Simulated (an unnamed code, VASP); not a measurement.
**Cross-check of GaN between VASP and the unnamed code**

Aim: how closely do two programs agree when they are given the same cell, functional and k mesh? Of the first pair: The structure shown is the start of the unnamed-code relaxation below; VASP solves that cell, so the two are compared at the walk's first step.

Calculated with the unnamed code; plane waves, with VASP 6.6.1 beside it; PBE.

## Step 1: Starting point

The structure is orthorhombic, space group Imm2 (No. 44). The conventional cell has a = 3.088 Å, b = 3.210 Å, c = 4.623 Å, α = 90.00°, β = 90.00°, γ = 90.00°. Nearest to N lie 4 Ga at 1.94 to 1.97 Å. Ga has 4 N at 1.94 to 1.97 Å nearest. Farther neighbours and most contacts between anions are not listed.

## Step 2: unnamed code: relaxation, PBE

The unnamed code runs on its PAW soft_1 files.

The two programs are compared at the cell with which this relaxation starts, whose forces are those of its first step.

input.yaml

```yaml
crystal:
  lattice:
    - [-0.0430986814, 2.226536234, 2.3114248593]
    - [2.226536234, -0.0430986814, 2.3114248593]
    - [2.1834375526, 2.1834375526, 0.0]
  atoms:
    - { symbol: "N", position: [0.2520385114, 0.2520385114, 0.2479614886] }
    - { symbol: Ga, position: [-0.0020385114, -0.0020385114, 0.0020385114] }
  conventional_axes: [[0, 0, 1], [1, -1, 0], [1, 1, -1]]
kpoints:
  mp_grid: { grid: [16, 16, 16] }
hamiltonian:
  xc: pbe
  pseudopotentials: { kind: paw, paw: { folder: soft_1 } }
scf:
  occupations: { method: fixed }
output:
  forces: true
  stress: true
  eigenvalues: true
relax:
  adjacent_minimum: "off"
  f_tol: 0.001
  max_steps: 60
  cell: { stress_tol: 0.01, fix: [a, angles] }
```

Launch:

```console
> dft run input.yaml --threads 4 --pin off --max-ram 10240MiB --backend cpu --events-out ev --progress --plain --runs-dir out
```

Numbers of over 12 decimals in the logs are rounded to 6 here.

The program printed:

```text
Engine: dft, x86_64-unknown-linux-gnu
Pseudopotentials: kind: paw
Pseudopotential: N, paw, valence charge 5, recommended cutoff 420 eV (normal), soft_1/N.paw
Pseudopotential: Ga, paw, valence charge 13, recommended cutoff 420 eV (normal), soft_1/Ga.paw
Functional definition: PBE
  parameter kappa = 0.804
  parameter beta = 0.066725
  exchange = pbe_x(kappa = kappa, mu = beta*pi^2/3)
  correlation = pbe_c(beta = beta)
Crystal: 2 atoms, lattice volume = 22.909 Å³
Basis set: ecut = 420 eV, 451 PW (Γ), exchange–correlation on 48×48×48 points (8 copies of the dense FFT grid, shifted against one another)
Bands: 13, of which v1, the nominal top of the filled ones, is band 9 counted from 1 (8 counted from 0)
Symmetry: 4 space group operations
Space group: Imm2 (ITA 44), of the structure as read, at distance tolerance 2.8e-5 Å
k-points: 621 of 4096 (time reversal used)
Non-local potential: N, projectors of the file, l = 0: 2, l = 1: 2, l = 2: 1
Non-local potential: Ga, projectors of the file, l = 0: 2, l = 1: 2, l = 2: 3, l = 3: 1
PAW form: soft (Blöchl's): semilocal exchange-correlation on the pseudo side does not see the compensation charge
PAW one-centre angular grid: N, 110 points (default); XC on 64 Gauss nodes
PAW one-centre angular grid: Ga, 590 points (default); XC on 64 Gauss nodes
Initial density: superposition of atomic densities (chi_scale 0.1, normalization cell, long waves kept (reshape's long-wave potential 0.00 eV rms))
Initial wavefunctions: pseudopotential atomic-orbital guess
Functional: x = pbe(κ = 0.804, μ = 0.219515), c = pbe(β = 0.066725)
SCF iter   1: F=—  HF=-4168.555749 eV  |F-HF|=—  |Δ(HF+E_count)|=         —  Δρ=1.12e-1  dr2=2.51e0  ethr=3.10e-3  ⟨swp⟩=4.0  Hψ=35653  notcnv=0  defer=947
preconditioner: auto → none  [insulator: Δε(μ)=2.374 eV  Ē_g=19.091 eV  n_scr=8 (ndim 8)  ℏωp=32.9 eV  f_vac=0.000  ε∞_Penn≈4.0]
SCF iter   2: F=—  HF=-4168.007790 eV  |F-HF|=—  |Δ(HF+E_count)|=   5.48e-1  Δρ=6.15e-2  dr2=5.36e-1  ethr=3.10e-3  ⟨swp⟩=2.2  Hψ=20648  notcnv=0  defer=175
SCF iter   3: F=—  HF=-4167.883337 eV  |F-HF|=—  |Δ(HF+E_count)|=   1.24e-1  Δρ=2.04e-2  dr2=4.64e-2  ethr=2.98e-3  ⟨swp⟩=2.0  Hψ=11417  notcnv=0  defer=1238
SCF iter   4: F=—  HF=-4167.881085 eV  |F-HF|=—  |Δ(HF+E_count)|=   2.25e-3  Δρ=7.95e-3  dr2=6.47e-3  ethr=2.58e-4  ⟨swp⟩=2.0  Hψ=16162  notcnv=0  defer=1240
SCF iter   5: F=—  HF=-4167.878246 eV  |F-HF|=—  |Δ(HF+E_count)|=   2.84e-3  Δρ=7.90e-4  dr2=6.39e-5  ethr=3.60e-5  ⟨swp⟩=2.0  Hψ=14633  notcnv=0  defer=1242
SCF iter   6: F=—  HF=-4167.878283 eV  |F-HF|=—  |Δ(HF+E_count)|=   3.71e-5  Δρ=2.32e-4  dr2=6.64e-6  ethr=3.55e-7  ⟨swp⟩=2.0  Hψ=14648  notcnv=0  defer=1234
SCF iter   7: F=-4167.878283 eV  HF=-4167.878283 eV  |F-HF|=3.32e-8  |Δ(HF+E_count)|=   9.46e-8  Δρ=2.30e-5  dr2=5.83e-8  ethr=5.56e-10  ⟨swp⟩=5.0  Hψ=45312  notcnv=0
SCF 1 converged in 7 iterations: F = -4167.878283 eV  dr2 = 5.83e-8
  greatest PAW one-centre occupation: 0.995 electrons in one spin orbital (limit 2), on the Ga atom at site 1 (counted from 0), in its partial waves of l = 2
relax step   1: F+E_penalty+E_count = -4167.87828250 eV  Δ(F+E_penalty+E_count) = +0.000e0 eV  max|allowed force component| = 9.832e-2 eV/Å  Δτ_max = 0.0000 Å  P = +4.868 GPa  Ω = 22.909 Å³  fix = [a, alpha, beta, gamma]  reactions: a +12.986 GPa  (7 SCF iters, dr2 threshold 1.00e-7 eV, accepted)
[...]
relax step   2: F+E_penalty+E_count = -4167.87878826 eV  Δ(F+E_penalty+E_count) = -5.058e-4 eV  max|allowed force component| = 6.881e-2 eV/Å  Δτ_max = 0.0008 Å  P = +4.275 GPa  Ω = 22.974 Å³  energy of the carried Pulay correction = -1.194e-4 eV  fix = [a, alpha, beta, gamma]  reactions: a +12.338 GPa  (4 SCF iters, dr2 threshold 2.00e-7 eV, accepted)
[...]
relax step   4: F+E_penalty+E_count = -4167.87896273 eV  Δ(F+E_penalty+E_count) = -2.033e-5 eV  max|allowed force component| = 9.125e-4 eV/Å  Δτ_max = 0.0008 Å  P = +3.908 GPa  Ω = 23.012 Å³  energy of the carried Pulay correction = -1.883e-4 eV  fix = [a, alpha, beta, gamma]  reactions: a +11.730 GPa  (5 SCF iters, dr2 threshold 1.95e-8 eV, accepted)
[...]
relax step   5: F+E_penalty+E_count = -4167.87915542 eV  Δ(F+E_penalty+E_count) = -1.927e-4 eV  max|allowed force component| = 8.655e-4 eV/Å  Δτ_max = 0.0000 Å  P = +3.920 GPa  Ω = 23.012 Å³  fix = [a, alpha, beta, gamma]  reactions: a +11.742 GPa  stress off target by 2.10e-2 GPa on what of the cell is left free  SCF on the basis re-selected at this cell (its energy is not comparable with the rows above)  (6 SCF iters)
[...]
relax step   6: F+E_penalty+E_count = -4167.87915390 eV  Δ(F+E_penalty+E_count) = +1.519e-6 eV  max|allowed force component| = 2.459e-5 eV/Å  Δτ_max = 0.0001 Å  P = +3.911 GPa  Ω = 23.013 Å³  energy of the carried Pulay correction = -1.744e-6 eV  fix = [a, alpha, beta, gamma]  reactions: a +11.735 GPa  (4 SCF iters, dr2 threshold 1.11e-9 eV, accepted)
[...]
relax step   7: F+E_penalty+E_count = -4167.87915588 eV  Δ(F+E_penalty+E_count) = -1.979e-6 eV  max|allowed force component| = 1.432e-5 eV/Å  Δτ_max = 0.0000 Å  P = +3.911 GPa  Ω = 23.013 Å³  fix = [a, alpha, beta, gamma]  reactions: a +11.735 GPa  stress off target by 1.42e-3 GPa on what of the cell is left free  SCF on the basis re-selected at this cell (its energy is not comparable with the rows above)  (5 SCF iters)
basis re-selected at this cell: Δ(F+E_penalty+E_count) = -1.979e-6 eV, ΔP = +0.000 GPa vs the last step (what re-selecting the basis moved, of the pressure what is left beyond the Pulay correction that the steps carried, after the strain that the cell walked since its last selection, with what the two solves' SCF thresholds leave and, on support functions, any second-order correction that the steps lacked; it is no m [...]
SCF converged after 5 iterations
Free energy (F): -4167.879156 eV
Harris-Foulkes:  -4167.879156 eV  (|F-HF|=1.82e-12)
Internal energy: -4167.879156 eV  (E = F + TS)
E sigma→0 (E₀):  -4167.879156 eV
Fermi energy:    9.768891 eV
--- Per-component energies (eV) ---
  E_band       = -7.146436
  E_kinetic    = 240.570997
  E_local      = -1417.994914  (includes V_loc(G=0)·N_el)
  E_nonlocal   = -54.762166
  E_hartree    = 895.890990
  E_xc         = -122.259945
  E_vxc        = -130.859196  (∫ρ·V_xc dr)
  E_paw        = -2124.464431  (= ΣΔE_a)
  E_vpaw       = -435.883858  (= ΣTr[D̂ρ^β])
  E_aug_tail   = 0.000726  (compensation charges beyond the density's cutoff)
  E_ewald      = -1584.860411
  E_smearing   = -0.000000  (= −TS)
  E_closure    = 0.000000  (closes the sum)
  Σ components = -4167.879156   (vs F -4167.879156, Δ=0.00e0)
--- Forces (eV/Å), atoms counted from 1 ---
  atom   1  N     -0.00000000     0.00000000     0.00001428
  atom   2  Ga    -0.00000000     0.00000000    -0.00001436
  max |Σ_I F_I| component: 8.26e-8 eV/Å
--- Stress (GPa, compression-positive) ---
        5.866910       5.868335      -0.000000
        5.868335       5.866910       0.000000
        0.000000       0.000000       0.000619
  P = ⅓ Tr σ = 3.9115 GPa (39.115 kbar)
--- Band table (eV; the first three rows and the last of 621) ---
  k-point 0: bands = [... 5 lower, -3.6198, 9.4054, 9.4966, 9.7689, 11.2043, 19.3744, 19.9621, 20.2740]
  k-point 1: bands = [... 5 lower, -3.6213, 9.0685, 9.4564, 9.5333, 11.6347, 19.4620, 19.8560, 20.1695]
  k-point 2: bands = [... 5 lower, -3.6211, 8.1214, 9.3456, 9.3561, 12.3413, 19.3283, 19.6908, 20.2261]
  k-point 620: bands = [... 5 lower, -2.0735, 3.1486, 6.8334, 7.3788, 13.0326, 16.7168, 20.8412, 23.4289]
--- Relaxed structure (5 steps of the walk, 5 accepted, 2 SCFs on fresh bases) ---
  F+E_penalty+E_count = -4167.87915588 eV   max|allowed force component| = 1.432e-5 eV/Å   (the final SCF, on the basis selected at the relaxed cell)
  cell:  # Å, volume = 23.0126 Å³
    - [-0.042414, 2.225852, 2.323275]
    - [2.225852, -0.042414, 2.323275]
    - [2.1834375526, 2.1834375526, 0.0]
  atoms:
    - { symbol: N, position: [0.252770, 0.252770, 0.247230] }
    - { symbol: Ga, position: [-0.00277034, -0.00277034, 0.00277034] }
```

It took 21 s on 4 threads of Intel Xeon Platinum 8375C at 2.90GHz (Ice Lake), shared host; peak memory 0.63 GiB.

The column dr2 measures how far the density is from self-consistency, as an energy; F and HF (Harris–Foulkes) agree once it is small.

## Step 3: VASP: single point, PBE, start cell, pair 1

The same cell, functional and mesh now go to VASP, with its own data sets.

Lines of VASP's logs that name or quote its potential files are left out.

INCAR

```
SYSTEM = GaN
PREC = Accurate
ENCUT = 520
EDIFF = 1E-06
NELM = 120
ISMEAR = 0
SIGMA = 0.01
LREAL = .FALSE.
ALGO = Normal
GGA = PE
NBANDS = 15
LORBIT = 11
LWAVE = .FALSE.
LCHARG = .FALSE.
ISIF = 2
LASPH = .TRUE.
GGA_COMPAT = .FALSE.
EFERMI = MIDGAP
KPAR = 2
```

POSCAR

```
GaN
1.0
   -0.0430990000      2.2265360000      2.3114250000
    2.2265360000     -0.0430990000      2.3114250000
    2.1834380000      2.1834380000      0.0000000000
N Ga
1 1
Direct
    0.2520384611      0.2520384611      0.2479616543
    0.9979614307      0.9979614307      0.0020385683
```

KPOINTS

```
Automatic mesh
0
Gamma
16 16 16
0 0 0
```

PAW data sets: N and Ga_d (PBE family, release 64).

Launch:

```console
> mpirun -np 2 vasp_std
```

The program printed:

```text
[banner, memory and clock lines left out]
running    2 mpi-ranks, on    1 nodes
 distrk:  each k-point on    1 cores,    2 groups
 distr:  one band on    1 cores,    1 groups

 POSCAR found type information on POSCAR N Ga
 POSCAR found :  2 types and       2 ions
 LDA part: xc-table for (Slater+PW92), standard interpolation
 POSCAR, INCAR and KPOINTS ok, starting setup
 FFT: planning ... GRIDC
 FFT: planning ... GRID_SOFT
 FFT: planning ... GRID
 WAVECAR not read
 entering main loop
       N       E                     dE             d eps       ncg     rms          rms(c)
DAV:   1     0.831072902826E+02    0.83107E+02   -0.95423E+03 20822   0.215E+03
DAV:   2    -0.803107717531E+01   -0.91138E+02   -0.85137E+02 21395   0.337E+02
DAV:   3    -0.140447231507E+02   -0.60136E+01   -0.59869E+01 21164   0.752E+01
DAV:   4    -0.141192615035E+02   -0.74538E-01   -0.74523E-01 23717   0.901E+00
DAV:   5    -0.141202597992E+02   -0.99830E-03   -0.99829E-03 22044   0.926E-01    0.772E+00
DAV:   6    -0.121176637571E+02    0.20026E+01   -0.51989E+00 28064   0.424E+01    0.268E+00
DAV:   7    -0.121261277575E+02   -0.84640E-02   -0.32578E-01 20688   0.703E+00    0.177E+00
DAV:   8    -0.121224379190E+02    0.36898E-02   -0.60877E-02 20899   0.355E+00    0.791E-01
DAV:   9    -0.121181110010E+02    0.43269E-02   -0.15750E-02 27937   0.298E+00    0.199E-01
DAV:  10    -0.121184596245E+02   -0.34862E-03   -0.15982E-03 21584   0.577E-01    0.936E-02
DAV:  11    -0.121183712045E+02    0.88420E-04   -0.28542E-04 27343   0.270E-01    0.864E-03
DAV:  12    -0.121183772566E+02   -0.60521E-05   -0.28726E-05 21679   0.594E-02    0.946E-03
DAV:  13    -0.121183770837E+02    0.17289E-06   -0.96655E-07 19774   0.121E-02
   1 F= -.12118377E+02 E0= -.12118377E+02  d E =0.000000E+00
```

OUTCAR, selected parts (step 3):

```text
ion  position               nearest neighbor table
   1  0.252  0.252  0.248-   2 1.94   2 1.94   2 1.97   2 1.97
   2  0.998  0.998  0.002-   1 1.94   1 1.94   1 1.97   1 1.97

  LATTYP: Found a body centered orthorhombic cell.
 ALAT       =     3.0878476322
 B/A-ratio  =     1.0394776495
 C/A-ratio  =     1.4971107874

 Subroutine GETGRP returns: Found  4 space group operations
 (whereof  4 operations were pure point group operations)

The static configuration has the point symmetry C_2v.

 Found    621 irreducible k-points:

   k-points           NKPTS =    621   k-points in BZ     NKDIM =    621   number of bands    NBANDS=     15

   dimension x,y,z NGX =    24 NGY =   24 NGZ =   24
   dimension x,y,z NGXF=    48 NGYF=   48 NGZF=   48

   ENCUT  =  520.0 eV  38.22 Ry    6.18 a.u.   5.97  5.97  5.74*2*pi/ulx,y,z

   NELECT =      18.0000    total number of electrons

 k-points in reciprocal lattice and weights: Automatic mesh
   0.00000000  0.00000000  0.00000000       0.000
   0.06250000  0.00000000  0.00000000       0.001
   0.12500000  0.00000000  0.00000000       0.001
   0.18750000  0.00000000  0.00000000       0.001
   0.25000000  0.00000000  0.00000000       0.001
   0.31250000  0.00000000  0.00000000       0.001
   0.37500000  0.00000000  0.00000000       0.001
   0.43750000  0.00000000  0.00000000       0.001
   0.50000000  0.00000000  0.00000000       0.000
[...]
0.25000000  0.25000000  0.50000000       0.000
  -0.25000000  0.25000000  0.50000000       0.000

 average (electrostatic) potential at core
       1 -62.0829       2 -63.5374

 E-fermi :   6.2089

 k-point     1 :       0.0000    0.0000    0.0000
  band No.  band energies     occupation
    ...
      5      -7.8587      2.00000
      6      -7.8574      2.00000
      7       5.1387      2.00000
      8       5.2143      2.00000
      9       5.4628      2.00000
     10       6.9550      0.00000
     11      15.0865      0.00000
     12      15.6825      0.00000
     13      16.0177      0.00000
     14      22.7100      0.00000
    ...

 k-point     2 :       0.0625    0.0000    0.0000
  band No.  band energies     occupation
    ...
      5      -7.8588      2.00000
      6      -7.8580      2.00000
      7       4.6562      2.00000
      8       5.1219      2.00000
      9       5.4253      2.00000
     10       7.3939      0.00000
     11      14.9583      0.00000
     12      15.6844      0.00000
     13      16.0844      0.00000
     14      22.5641      0.00000
    ...

 k-point     3 :       0.1250    0.0000    0.0000
  band No.  band energies     occupation
    ...
      5      -7.8590      2.00000
      6      -7.8581      2.00000
      7       3.6362      2.00000
      8       4.9998      2.00000
      9       5.3211      2.00000
     10       8.1393      0.00000
     11      14.5824      0.00000
     12      15.7858      0.00000
     13      16.2522      0.00000
     14      21.8695      0.00000
    ...

  Total        0.9417840      0.9417840      0.2166542      0.9216640     -0.0000000     -0.0000000
  in kB       65.8650795     65.8650795     15.1520361     64.4579539     -0.0000033     -0.0000033
  external PRESSURE =      48.9607317 kB  Pullay stress =       0.0000000 kB

  energy-cutoff  :      520.00
  volume of cell :       22.91
      direct lattice vectors                 reciprocal lattice vectors
    -0.043099000  2.226536000  2.311425000    -0.220299740  0.220299740  0.216316774
     2.226536000 -0.043099000  2.311425000     0.220299740 -0.220299740  0.216316774
     2.183438000  2.183438000  0.000000000     0.228996656  0.228996656 -0.216316675

 POSITION                                       TOTAL-FORCE (eV/Angst)
 -----------------------------------------------------------------------------------
      1.09172      1.09172      1.16514        -0.000000     -0.000000      0.094960
      2.18344      2.18344      4.61343         0.000000      0.000000     -0.094960
 -----------------------------------------------------------------------------------
    total drift:                               -0.000146     -0.000146     -0.000048

  FREE ENERGIE OF THE ION-ELECTRON SYSTEM (eV)
  ---------------------------------------------------
  free  energy   TOTEN  =       -12.1183770837 eV

  energy  without entropy=      -12.1183770837  energy(sigma->0) =      -12.11837708

 total charge
# of ion       s       p       d       tot
------------------------------------------
    1        1.225   2.516   0.000   3.742
    2        0.790   0.895  10.177  11.862
--------------------------------------------------
tot          2.015   3.412  10.177  15.603

[... 3 further parts left out ...]
```

The run ends at a pressure of 4.90 GPa, with forces up to 0.095 eV/Å.

## Step 4: Comparison

Known differences besides the potentials themselves: fixed occupations in the unnamed code, narrow Gaussian smearing in VASP; the cutoff is 420 eV in the unnamed code and 520 eV in VASP. Total energies have different zeros and are not compared.

Forces (eV/Å; atoms numbered as in POSCAR):

```tsv
atom	unnamed code x, y, z	VASP x, y, z
N1	0.000, 0.000, 0.098	0.000, 0.000, 0.095
Ga2	0.000, 0.000, -0.098	0.000, 0.000, -0.095
```

The forces differ by 1.9 meV/Å r.m.s., which is 3.5 % of the r.m.s. force of 0.055 eV/Å (both taken over all components).

## Step 5: unnamed code: relaxation, PBE

This run makes the geometry at which the two programs are then compared. The cell compared in this pair holds 23.01 Å³, against 22.91 Å³ for the pair before.

The structure compared here is the end of the unnamed-code relaxation.

This is the run of step 2 again, met here at its other cell.

## Step 6: VASP: single point, PBE, cell relaxed in part, pair 2

The same cell, functional and mesh now go to VASP, with its own data sets.

Changes to INCAR since step 3:

```diff
@@ -2,3 +2,3 @@
 PREC = Accurate
-ENCUT = 520
+ENCUT = 600
 EDIFF = 1E-06
```

POSCAR

```
GaN
1.0
   -0.0424143116      2.2258518642      2.3232754798
    2.2258518642     -0.0424143116      2.3232754798
    2.1834375526      2.1834375526      0.0000000000
N Ga
1 1
Direct
    0.2527703376      0.2527703376      0.2472296624
    0.9972296624      0.9972296624      0.0027703376
```

KPOINTS is that of step 3.

Launch:

```console
> mpirun -np 2 vasp_std
```

The program printed:

```text
[... set-up lines as in an earlier step ...]
 entering main loop
       N       E                     dE             d eps       ncg     rms          rms(c)
DAV:   1     0.898560273150E+02    0.89856E+02   -0.10248E+04 20780   0.233E+03
DAV:   2    -0.724296466429E+01   -0.97099E+02   -0.90172E+02 21199   0.363E+02
DAV:   3    -0.140236889018E+02   -0.67807E+01   -0.67452E+01 21101   0.822E+01
DAV:   4    -0.141136776525E+02   -0.89989E-01   -0.89963E-01 23558   0.102E+01
[...]
DAV:  11    -0.121207807793E+02    0.73354E-04   -0.27245E-04 27532   0.273E-01    0.116E-02
DAV:  12    -0.121207868670E+02   -0.60877E-05   -0.27739E-05 22011   0.678E-02    0.890E-03
DAV:  13    -0.121207867358E+02    0.13121E-06   -0.14540E-06 21963   0.138E-02
   1 F= -.12120787E+02 E0= -.12120787E+02  d E =0.000000E+00
```

Parts of OUTCAR (step 6):

```text
  Total        0.8265884      0.8265884     -0.0184198      0.8449906      0.0000000      0.0000000
  in kB       57.5485516     57.5485516     -1.2824173     58.8297446      0.0000000      0.0000000
  external PRESSURE =      37.9382286 kB  Pullay stress =       0.0000000 kB

 POSITION                                       TOTAL-FORCE (eV/Angst)
 -----------------------------------------------------------------------------------
      1.09172      1.09172      1.17451        -0.000000     -0.000000     -0.001912
      2.18344      2.18344      4.63368         0.000000      0.000000      0.001912
 -----------------------------------------------------------------------------------
    total drift:                               -0.000001     -0.000001     -0.000253

  FREE ENERGIE OF THE ION-ELECTRON SYSTEM (eV)
  ---------------------------------------------------
  free  energy   TOTEN  =       -12.1207867358 eV

  energy  without entropy=      -12.1207867358  energy(sigma->0) =      -12.12078674

[... 1 part as in an earlier step ...]

[... 2 further parts left out ...]
[key lines of the parts left out:]
E-fermi :   6.1557
```

The run ends at a pressure of 3.79 GPa, with forces up to 0.0019 eV/Å.

[end of part 1 of 2]

[Lines on the potential files, build, host, timing and source positions are cut from VASP's logs without a mark.]

[Logs are printed without paths, hosts, clocks, repeated set-up lines and the standing remarks that a program may print on its own settings, such as how far it seeks lower states.]

[Hosts, paths, dates, database ids (printed as entryN), source tags and the programs' standing remarks are cut or masked in the printed files.]

[VASP runs that did not converge can be left out without a line of their own.]
